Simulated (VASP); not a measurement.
HfTeSe: equation of state with PBEsol

HfTeSe:

```
CELL_PARAMETERS angstrom
3.88401 0.00000 0.00000
-1.94201 3.36365 0.00000
0.00000 0.00000 6.76958
ATOMIC_POSITIONS crystal
Hf 0.00000 0.00000 0.98177
Te 0.66667 0.33333 0.25072
Se 0.33333 0.66667 0.76752
```

The cell comes from a database or a generator and needn't be the stable form of this composition.

* Program: VASP 6.6.1
* Task: equation of state
* Functional: PBEsol
* Potentials or basis: VASP PAW PBE potentials, release 64 (Hf_pv, Te, Se)
* Cutoff: 520 eV
* k mesh: 8 × 8 × 4
* Occupations: fermi-dirac, width 0.05 eV
* Spin: no spin polarisation

```
Equilibrium volume                        : 28.61 Å³/atom
Bulk modulus at fixed shape and positions : 71 GPa
Pressure derivative of the bulk modulus   : 4.2
```

Energy against volume, from the lowest point:
```tsv
volume (Å³/atom)	energy (meV/atom)
27.712	6.04
28.301	0.15
28.891	0.00
29.480	4.99
30.070	14.61
30.660	28.38
31.249	45.91
```

All runs of the series together: 4.3 min on 1 thread of Intel(R) Xeon(R) Platinum 8488C (Sapphire Rapids) (shared host).

Caveat: the cell was scaled at fixed shape and fractional positions, which overstates the stiffness of a crystal with free parameters, most of all of layers and chains; the PAW data sets were made with another functional, which shifts forces and pressure a little; this functional lacks dispersion, which binds the layers, so the pressure and a relaxed spacing across them are unreliable. Spin-orbit coupling is left out, which matters for the levels of Hf, Te.
